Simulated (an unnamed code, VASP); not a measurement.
**RbCl in two plane-wave programs**

One calculation is typed for both programs; each brings its own data sets. How far apart do they land? The cell is taken from a series of runs on this material, whose earlier steps may have relaxed, scaled, displaced or heated it; both programs get it as it stands.

Main program and level: unnamed code; plane waves, with VASP 6.6.1 beside it; HSE06.

## Step 1: Set-up

Symmetry: Fm-3m, No. 225, cubic system. Conventional cell: a = 6.693 Å, b = 6.693 Å, c = 6.693 Å, α = 90.00°, β = 90.00°, γ = 90.00°. Rb has 6 Cl at 3.35 Å nearest. Nearest to Cl lie 6 Rb at 3.35 Å. Farther neighbours and most contacts between anions are not listed.

## Step 2: VASP: single point, HSE06

A single point takes one fixed geometry, so differences don't come from the geometry; what else differs is listed under the comparison.

Lines of VASP's logs that name or quote its potential files are left out.

The run reads the wave functions of an earlier VASP run, which isn't shown here.

INCAR reads:

```
SYSTEM = RbCl
PREC = Accurate
ENCUT = 400
EDIFF = 1E-06
NELM = 100
ISMEAR = 0
SIGMA = 0.01
LREAL = .FALSE.
ALGO = Normal
LHFCALC = .TRUE.
AEXX = 0.25
GGA = PE
HFSCREEN = 0.208
LASPH = .TRUE.
NBANDS = 14
PRECFOCK = Fast
LORBIT = 11
LWAVE = .FALSE.
LCHARG = .FALSE.
KPAR = 8
ISIF = 2
```

POSCAR reads:

```
RbCl
1.0
    0.0000000000      3.3464833635      3.3464833635
    3.3464833635      0.0000000000      3.3464833635
    3.3464833635      3.3464833635      0.0000000000
Rb Cl
1 1
Direct
    0.0000000000      0.0000000000      0.0000000000
    0.5000000000      0.5000000000      0.5000000000
```

KPOINTS reads:

```
Automatic mesh
0
Gamma
4 4 4
0 0 0
```

The projector-augmented-wave data sets are Rb_sv and Cl (PBE family, release 64).

The run is started by

```sh
> mpirun -np 8 vasp_std
```

Numbers of over 12 decimals in the logs are rounded to 6 here.

Log:

```text
[banner, memory and clock lines left out]
running    8 mpi-ranks, on    1 nodes
 distrk:  each k-point on    1 cores,    8 groups
 distr:  one band on    1 cores,    1 groups

 POSCAR found type information on POSCAR RbCl
 POSCAR found :  2 types and       2 ions
|                                                                             |
|           W    W    AA    RRRRR   N    N  II  N    N   GGGG   !!!           |
|           W    W   A  A   R    R  NN   N  II  NN   N  G    G  !!!           |
|           W    W  A    A  R    R  N N  N  II  N N  N  G       !!!           |
|           W WW W  AAAAAA  RRRRR   N  N N  II  N  N N  G  GGG   !            |
|           WW  WW  A    A  R   R   N   NN  II  N   NN  G    G                |
|           W    W  A    A  R    R  N    N  II  N    N   GGGG   !!!           |
|                                                                             |
|     For optimal performance we recommend to set                             |
|       NCORE = 2 up to number-of-cores-per-socket                            |
|     NCORE specifies how many cores store one orbital (NPAR=cpu/NCORE).      |
|     This setting can greatly improve the performance of VASP for DFT.       |
|     The default, NCORE=1 might be grossly inefficient on modern             |
|     multi-core architectures or massively parallel machines. Do your        |
|     Unfortunately you need to use the default for GW and RPA                |
|     calculations (for HF NCORE is supported but not extensively tested      |
|     yet).                                                                   |
|                                                                             |

 LDA part: xc-table for (Slater+PW92), standard interpolation
 found WAVECAR, reading the header
 POSCAR, INCAR and KPOINTS ok, starting setup
 FFT: planning ... GRIDC
 FFT: planning ... GRID_SOFT
 FFT: planning ... GRID
 reading WAVECAR
 the WAVECAR file was read successfully
 initial charge from wavefunction
 entering main loop
       N       E                     dE             d eps       ncg     rms          rms(c)
DAV:   1    -0.774153483168E+01   -0.77415E+01   -0.13545E-01   230   0.339E+00    0.913E-01
DAV:   2    -0.774295912367E+01   -0.14243E-02   -0.49033E-03   300   0.527E-01    0.571E-01
DAV:   3    -0.774285310946E+01    0.10601E-03   -0.55780E-04   336   0.139E-01    0.351E-01
DAV:   4    -0.774285543890E+01   -0.23294E-05   -0.92243E-05   336   0.645E-02    0.215E-01
DAV:   5    -0.774286275571E+01   -0.73168E-05   -0.18377E-05   336   0.352E-02    0.132E-01
DAV:   6    -0.774286616611E+01   -0.34104E-05   -0.55579E-06   274   0.222E-02    0.806E-02
DAV:   7    -0.774286779275E+01   -0.16266E-05   -0.22154E-06   192   0.146E-02    0.493E-02
DAV:   8    -0.774286855770E+01   -0.76494E-06   -0.13946E-06   190   0.114E-02
   1 F= -.77428686E+01 E0= -.77428686E+01  d E =-.646850E-40
```

Parts of OUTCAR (step 2):

```text
ion  position               nearest neighbor table
   1  0.000  0.000  0.000-   2 3.35   2 3.35   2 3.35   2 3.35   2 3.35   2 3.35
   2  0.500  0.500  0.500-   1 3.35   1 3.35   1 3.35   1 3.35   1 3.35   1 3.35

  LATTYP: Found a face centered cubic cell.
 ALAT       =     6.6929667270

 Subroutine GETGRP returns: Found 48 space group operations
 (whereof 48 operations were pure point group operations)

The static configuration has the point symmetry O_h .

 Found      8 irreducible k-points:

   k-points           NKPTS =      8   k-points in BZ     NKDIM =     64   number of bands    NBANDS=     14

   dimension x,y,z NGX =    32 NGY =   32 NGZ =   32
   dimension x,y,z NGXF=    64 NGYF=   64 NGZF=   64

   ENCUT  =  400.0 eV  29.40 Ry    5.42 a.u.   7.72  7.72  7.72*2*pi/ulx,y,z

   NELECT =      16.0000    total number of electrons

 k-points in reciprocal lattice and weights: Automatic mesh
   0.00000000  0.00000000  0.00000000       0.016
   0.25000000  0.00000000  0.00000000       0.125
   0.50000000  0.00000000  0.00000000       0.062
   0.25000000  0.25000000  0.00000000       0.094
   0.50000000  0.25000000  0.00000000       0.375
  -0.25000000  0.25000000  0.00000000       0.188
   0.50000000  0.50000000  0.00000000       0.047
  -0.25000000  0.50000000  0.25000000       0.094

  exchange ACFDT corr.  =         0.00000000  see jH, gK, PRB 81, 115126

 average (electrostatic) potential at core
       1 -34.1611       2 -90.6220

 E-fermi :  -2.9505

 k-point     1 :       0.0000    0.0000    0.0000
  band No.  band energies     occupation
    ...
      4     -11.5373      2.00000
      5     -11.5373      2.00000
      6      -3.0423      2.00000
      7      -3.0423      2.00000
      8      -3.0423      2.00000
      9       3.0824      0.00000
     10       6.3147      0.00000
     11       6.3147      0.00000
     12       6.3147      0.00000
     13       7.3595      0.00000
    ...

 k-point     2 :       0.2500    0.0000    0.0000
  band No.  band energies     occupation
    ...
      4     -11.5411      2.00000
      5     -11.5266      2.00000
      6      -3.4833      2.00000
      7      -3.2006      2.00000
      8      -3.2006      2.00000
      9       4.3062      0.00000
     10       6.0139      0.00000
     11       7.0691      0.00000
     12       7.0691      0.00000
     13       8.1972      0.00000
    ...

 k-point     3 :       0.5000    0.0000    0.0000
  band No.  band energies     occupation
    ...
      4     -11.5448      2.00000
      5     -11.5163      2.00000
      6      -3.8510      2.00000
      7      -3.3501      2.00000
      8      -3.3501      2.00000
      9       5.8104      0.00000
     10       6.1196      0.00000
     11       8.4716      0.00000
     12       8.4716      0.00000
     13       9.5722      0.00000
    ...

  Total       -0.1006356     -0.1006356     -0.1006356     -0.0000000     -0.0000000      0.0000000
  in kB       -2.1511283     -2.1511283     -2.1511283     -0.0000000     -0.0000000      0.0000000
  external PRESSURE =      -2.1511283 kB  Pullay stress =       0.0000000 kB

  energy-cutoff  :      400.00
  volume of cell :       74.95
      direct lattice vectors                 reciprocal lattice vectors
     0.000000000  3.346483363  3.346483363    -0.149410574  0.149410574  0.149410574
     3.346483363  0.000000000  3.346483363     0.149410574 -0.149410574  0.149410574
     3.346483363  3.346483363  0.000000000     0.149410574  0.149410574 -0.149410574

 POSITION                                       TOTAL-FORCE (eV/Angst)
 -----------------------------------------------------------------------------------
      0.00000      0.00000      0.00000        -0.000000     -0.000000     -0.000000
      3.34648      3.34648      3.34648         0.000000      0.000000      0.000000
 -----------------------------------------------------------------------------------
    total drift:                               -0.000000     -0.000001     -0.000001

  FREE ENERGIE OF THE ION-ELECTRON SYSTEM (eV)
  ---------------------------------------------------
  free  energy   TOTEN  =        -7.7428685577 eV

  energy  without entropy=       -7.7428685577  energy(sigma->0) =       -7.74286856

 total charge
# of ion       s       p       d       tot
------------------------------------------
    1        1.940   5.418   0.016   7.374
    2        1.582   3.575   0.000   5.157
--------------------------------------------------
tot          3.522   8.993   0.016  12.531

[... 3 further parts left out ...]
```

The k-mesh is coarse for exact exchange; levels may shift by about 0.1 eV on a finer one.

## Step 3: unnamed code: single point, HSE06

The unnamed code runs on its PAW soft_1 files.

The same cell, functional and mesh now go to the unnamed code, which takes its cutoff from its data sets.

input.yaml reads:

```yaml
crystal:
  lattice:
    - [0.0, 3.3464833635, 3.3464833635]
    - [3.3464833635, 0.0, 3.3464833635]
    - [3.3464833635, 3.3464833635, 0.0]
  atoms:
    - { symbol: Rb, position: [0.0, 0.0, 0.0] }
    - { symbol: Cl, position: [0.5, 0.5, 0.5] }
kpoints:
  mp_grid: { grid: [4, 4, 4] }
  band_path:
    path:
      - [0.0, 0.0, 0.0]
      - [0.5, 0.0, 0.5]
      - [0.625, 0.25, 0.625]
      - [0.375, 0.375, 0.75]
      - [0.5, 0.5, 0.5]
      - [0.5, 0.25, 0.75]
    npoints: 1
hamiltonian:
  xc: hse06
  pseudopotentials: { kind: paw, paw: { folder: soft_1 } }
scf:
  occupations: { method: fixed }
  n_extra_bands: 4
output:
  eigenvalues: true
```

The run is started by

```sh
> dft run input.yaml --threads 24 --pin off --max-ram 82944MiB --backend cuda --events-out ev --progress --plain --runs-dir out --devices 1 --max-vram 78GiB
```

Log:

```text
scf.n_extra_bands = 4 over 8 filled bands (N_el = 16.0): the run solves 12 bands
GPUs: using 1 of 1 available (devices: 1).
Engine: dft, aarch64-unknown-linux-gnu
Pseudopotentials: kind: paw
Pseudopotential: Rb, paw, valence charge 9, recommended cutoff 420 eV (normal), soft_1/Rb.paw
Pseudopotential: Cl, paw, valence charge 7, recommended cutoff 420 eV (normal), soft_1/Cl.paw
Functional definition: HSE06
  parameter a = 0.25
  parameter omega = 0.11/bohr
  exchange = pbe_x - a*pbe_x_sr(omega) + a*exact_x_sr(omega)
  correlation = pbe_c
davidson cushion auto → on  (no smearing: the cushion is to keep the highest requested band from converging to the state above it; pin scf.eigensolver.cushion to override)
device memory: the entry about to start is reckoned to put 2.1 GiB on a device that reports 181.8 GiB free (of which the cap on the GPU budget leaves the run 78.0 GiB)
GPU FFT provider: cuFFT
GPU libraries: cuBLAS 13.8.1, cuFFT 12.4.0, cuSOLVER 12.3.2
GPU matrix products: emulated (plane waves: as basis.precision tells), large ones in fixed point in workspaces of 1.00 GiB
Crystal: 2 atoms, lattice volume = 74.954 Å³
Basis set: ecut = 420 eV, 1459 PW (Γ)
Bands: 12, of which v1, the nominal top of the filled ones, is band 8 counted from 1 (7 counted from 0)
Symmetry: 48 space group operations
Space group: Fm-3m (ITA 225), of the structure as read, at distance tolerance 4.2e-5 Å
k-points: 8 of 64
Non-local potential: Rb, projectors of the file, l = 0: 3, l = 1: 2, l = 2: 2
Non-local potential: Cl, projectors of the file, l = 0: 2, l = 1: 2, l = 2: 1
PAW form: soft (Blöchl's): semilocal exchange-correlation on the pseudo side does not see the compensation charge
PAW frozen core: Rb, regenerated for the run's functional, and the local potential with it (the file was generated under x = pbe(κ = 0.804, μ = 0.219515), c = pbe(β = 0.066725))
PAW frozen core: Cl, regenerated for the run's functional, and the local potential with it (the file was generated under x = pbe(κ = 0.804, μ = 0.219515), c = pbe(β = 0.066725))
PAW one-centre angular grid: Rb, 110 points (default); XC on 64 Gauss nodes
PAW one-centre angular grid: Cl, 110 points (default); XC on 64 Gauss nodes
Initial density: superposition of atomic densities (chi_scale 0.1, normalization cell, long waves kept (reshape's long-wave potential 0.00 eV rms))
Initial wavefunctions: pseudopotential atomic-orbital guess
GPU buffer pool allocated for 32768 grid points (all kernels)
GPU transforms: local potential and band sums: pruned to the plane-wave sphere, on 32×32×32
Functional: x = pbe(κ = 0.804, μ = 0.219515), c = pbe(β = 0.066725), warm-up for x = pbe(κ = 0.804, μ = 0.219515) + 0.25 (exact − pbe) at short range (hse, ω = 0.207870 Å⁻¹), c = pbe(β = 0.066725); HSE06 as pw.x's `hse` composes it (authors' and Libxc's form: `xc: wpbeh`)
SCF iter   1: F=—  HF=-4351.426477 eV  |F-HF|=—  |Δ(HF+E_count)|=         —  Δρ=3.56e-2  dr2=1.73e0  ethr=1.00e-1  ⟨swp⟩=6.2  Hψ=346  notcnv=0
preconditioner: auto → none  [insulator: Δε(μ)=3.471 eV  Ē_g=13.577 eV  n_scr=14 (ndim 8)  ℏωp=16.0 eV  f_vac=0.000]
iter 2 solved again at ethr=9.62e-4 eV; its pass at ethr=1.08e-2 eV (dr2=1.54e-1 eV) is discarded
SCF iter   2: F=—  HF=-4350.800479 eV  |F-HF|=—  |Δ(HF+E_count)|=   6.26e-1  Δρ=1.05e-2  dr2=1.54e-1  ethr=9.62e-4  ⟨swp⟩=2.6  Hψ=518  notcnv=0  defer=1
SCF iter   3: F=—  HF=-4350.772450 eV  |F-HF|=—  |Δ(HF+E_count)|=   2.80e-2  Δρ=3.58e-3  dr2=1.38e-2  ethr=9.60e-4  ⟨swp⟩=3.2  Hψ=249  notcnv=0
SCF iter   4: F=-4350.782350 eV  HF=-4350.781006 eV  |F-HF|=1.34e-3  |Δ(HF+E_count)|=   8.56e-3  Δρ=1.44e-3  dr2=1.37e-3  ethr=8.61e-5  ⟨swp⟩=4.1  Hψ=293  notcnv=0  defer=3
SCF 1 stopped early in 4 iterations: F = -4350.782350 eV  dr2 = 1.37e-3
  greatest PAW one-centre occupation: 0.973 electrons in one spin orbital (limit 2), on the Rb atom at site 0 (counted from 0), in its partial waves of l = 0
device memory: the entry about to start is reckoned to put 2.8 GiB on a device that reports 182.5 GiB free (of which the cap on the GPU budget leaves the run 78.0 GiB)
GPU FFT provider: cuFFT
GPU libraries: cuBLAS 13.8.1, cuFFT 12.4.0, cuSOLVER 12.3.2
GPU matrix products: emulated (plane waves: as basis.precision tells), large ones in fixed point in workspaces of 1.00 GiB
Initial density: handed on by an earlier stage of this run
Initial wavefunctions: those handed on with the density
GPU buffer pool allocated for 32768 grid points (all kernels)
GPU transforms: local potential and band sums: pruned to the plane-wave sphere, on 32×32×32
Functional: x = pbe(κ = 0.804, μ = 0.219515) + 0.25 (exact − pbe) at short range (hse, ω = 0.207870 Å⁻¹), c = pbe(β = 0.066725); HSE06 as pw.x's `hse` composes it (authors' and Libxc's form: `xc: wpbeh`)
Exchange kernel: α = 0.2500, screened, ω = 0.2079 Å⁻¹, Wigner–Seitz truncation, v(0) = 1041.9138 eV·Å³, q-mesh 4×4×4, nearest image of the exchange supercell L = 18.93 Å, pair-density grid 18×18×18, without the augmentation charges, whose exchange is taken in its separable form by FFT convolution over the k-point mesh (sized by the pseudopotential files, 27×27×27 at the most), smooth part of the exact exchange by density-matrix convolution in up to 1.32 GiB of GPU memory as planned if the GPU has room (build and FFT work areas not counted)
Frozen-core exchange: fock
SCF iter   1: F=—  HF=-4354.039217 eV  |F-HF|=—  |Δ(HF+E_count)|=         —  Δρ=2.96e-3  dr2=6.99e-3  ethr=8.58e-5  ⟨swp⟩=4.9  Hψ=372  notcnv=0
preconditioner: auto → none  [insulator: Δε(μ)=6.101 eV  Ē_g=15.405 eV  n_scr=14 (ndim 8)  ℏωp=16.0 eV  f_vac=0.089]
SCF iter   2: F=—  HF=-4354.039522 eV  |F-HF|=—  |Δ(HF+E_count)|=   3.05e-4  Δρ=1.24e-3  dr2=1.09e-3  ethr=3.97e-5  ⟨swp⟩=3.0  Hψ=253  notcnv=0
SCF iter   3: F=—  HF=-4354.041253 eV  |F-HF|=—  |Δ(HF+E_count)|=   1.73e-3  Δρ=2.21e-4  dr2=3.77e-5  ethr=5.91e-6  ⟨swp⟩=3.4  Hψ=293  notcnv=0
SCF iter   4: F=—  HF=-4354.041249 eV  |F-HF|=—  |Δ(HF+E_count)|=   4.45e-6  Δρ=5.67e-5  dr2=2.91e-6  ethr=1.69e-7  ⟨swp⟩=3.6  Hψ=280  notcnv=0
SCF iter   5: F=-4354.041264 eV  HF=-4354.041264 eV  |F-HF|=6.36e-8  |Δ(HF+E_count)|=   1.48e-5  Δρ=1.94e-5  dr2=2.35e-7  ethr=1.07e-8  ⟨swp⟩=4.6  Hψ=343  notcnv=0
SCF 2 stopped early in 5 iterations: F = -4354.041264 eV  dr2 = 2.35e-7
hybrid outer 1: dexx = +1.843e-3 eV, tail = 2.25e-6 eV
GPU FFT provider: cuFFT
GPU libraries: cuBLAS 13.8.1, cuFFT 12.4.0, cuSOLVER 12.3.2
GPU matrix products: emulated (plane waves: as basis.precision tells), large ones in fixed point in workspaces of 1.00 GiB
GPU buffer pool allocated for 32768 grid points (all kernels)
GPU transforms: local potential and band sums: pruned to the plane-wave sphere, on 32×32×32
Exchange kernel: α = 0.2500, screened, ω = 0.2079 Å⁻¹, Wigner–Seitz truncation, v(0) = 1041.9138 eV·Å³, q-mesh 4×4×4, nearest image of the exchange supercell L = 18.93 Å, pair-density grid 18×18×18, without the augmentation charges, whose exchange is taken in its separable form by FFT convolution over the k-point mesh (sized by the pseudopotential files, 27×27×27 at the most), smooth part of the exact exchange by density-matrix convolution in up to 1.32 GiB of GPU memory as planned if the GPU has room (build and FFT work areas not counted)
Frozen-core exchange: fock
SCF iter   1: F=—  HF=-4354.041257 eV  |F-HF|=—  |Δ(HF+E_count)|=         —  Δρ=1.06e-5  dr2=3.17e-8  ethr=7.02e-8  ⟨swp⟩=3.1  Hψ=262  notcnv=0
preconditioner: auto → none  [insulator: Δε(μ)=6.126 eV  Ē_g=15.428 eV  n_scr=14 (ndim 8)  ℏωp=16.0 eV  f_vac=0.128]
SCF iter   2: F=-4354.041257 eV  HF=-4354.041257 eV  |F-HF|=1.57e-9  |Δ(HF+E_count)|=   1.05e-8  Δρ=5.22e-6  dr2=6.96e-9  ethr=1.86e-10  ⟨swp⟩=4.2  Hψ=338  notcnv=0
SCF 3 converged in 2 iterations: F = -4354.041257 eV  dr2 = 6.96e-9
hybrid outer 2: dexx = +2.215e-8 eV, tail = 1.52e-8 eV, Δε = 8.54e-4 eV (about 7.73e-5 eV left of the loop's levels)
the search or the solves at the SCF's close seem to have found levels that the self-consistency loop had missed (the run counts 1). By its estimate they hold under 1e-12 electrons; where the run keeps them, the occupations were computed again with them
device memory: the entry about to start is reckoned to put 0.3 GiB on a device that reports 180.3 GiB free (of which the cap on the GPU budget leaves the run 78.0 GiB)
NSCF: frozen V_eff on 6 k-points
hybrid SCF converged: 2 outer / 7 inner (+4 warm-up), last move |dexx| = 2.22e-8 eV, tail = 1.52e-8 eV
Stability not checked: this state was not tested for a lower state beside it, because the functional holds exact exchange (a hybrid, or Hartree-Fock), whose exchange loop this test does not read (fock_operator; see scf.lower_state_search)
Free energy (F): -4354.041257 eV
Frozen-core exchange: fock
Harris-Foulkes:  -4354.041257 eV  (|F-HF|=1.57e-9)
Internal energy: -4354.041257 eV  (E = F + TS)
E sigma→0 (E₀):  -4354.041257 eV
Fermi energy:    -0.285128 eV
--- Per-component energies (eV) ---
  E_band       = -135.145693
  E_kinetic    = 334.650090
  E_local      = -826.511620  (includes V_loc(G=0)·N_el)
  E_nonlocal   = 217.782099
  E_hartree    = 226.763351
  E_xc         = -186.980272
  E_vxc        = -197.497240  (∫ρ·V_xc dr)
  E_exx        = -35.348456  (= α·E_x^exact, valence–valence)
  E_paw        = -3295.042409  (= ΣΔE_a)
  E_vpaw       = -46.399486  (= ΣTr[D̂ρ^β])
  E_aug_tail   = 0.000089  (compensation charges beyond the density's cutoff)
  E_ewald      = -788.873873
  E_core_change = -0.480256  (= ΣΔE_core)
  E_smearing   = -0.000000  (= −TS)
  E_closure    = -0.000000  (closes the sum)
  Σ components = -4354.041257   (vs F -4354.041257, Δ=-9.09e-13)
--- Band table (eV; the first three rows and the last of 8) ---
  k-point 0: bands = [... 4 lower, -8.7889, -0.2851, -0.2851, -0.2851, 5.8405, 9.0683, 9.0683, 9.0683]
  k-point 1: bands = [... 4 lower, -8.7780, -0.7250, -0.4426, -0.4426, 7.0655, 8.7684, 9.8198, 9.8198]
  k-point 2: bands = [... 4 lower, -8.7675, -1.0918, -0.5915, -0.5915, 8.5711, 8.8783, 11.2297, 11.2297]
  k-point 7: bands = [... 4 lower, -8.7777, -0.6956, -0.5300, -0.5300, 8.6368, 8.6368, 10.2763, 10.3671]
```

Wall time 2.9 s (1 × NVIDIA GB200 (shared by up to 2 runs) with 24 threads of Arm Neoverse V2, shared host); peak memory 1.2 GiB.

## Step 4: Side by side

Known differences besides the potentials themselves: exact exchange at q = 0 is treated differently, which shows on coarse meshes; VASP keeps PBE cores, the unnamed code makes them for the functional; fixed occupations in the unnamed code, narrow Gaussian smearing in VASP; the cutoff is 420 eV in the unnamed code and 400 eV in VASP; VASP takes a coarser grid for exact exchange (PRECFOCK = Fast). Total energies have different zeros and are not compared.

Both answers:

```csv
quantity,unnamed code,VASP,difference
gap on the k mesh (eV),6.126,6.125,+0.001
```

A gap on the mesh is an upper bound, since the band edges may lie between its points.

## Step 5: What came out

| Property | Result |
| --- | --- |
| difference in gap on the k mesh (single point, HSE06) | 9.3e-4 eV |

In words: The difference in gap on the k mesh is 9.3e-4 eV (single point, HSE06), within the 0.08 eV picked in this series as the mark of a large difference. Such differences can come from data sets, numerical settings and the points named under the comparisons, not from the functional's error against experiment.

[Lines on the potential files, build, host, timing and source positions are cut from VASP's logs without a mark.]

[Logs are printed without paths, hosts, clocks, repeated set-up lines and the standing remarks that a program may print on its own settings, such as how far it seeks lower states.]

[Hosts, paths, dates, database ids (printed as entryN), source tags and the programs' standing remarks are cut or masked in the printed files.]

[VASP runs that did not converge can be left out without a line of their own.]
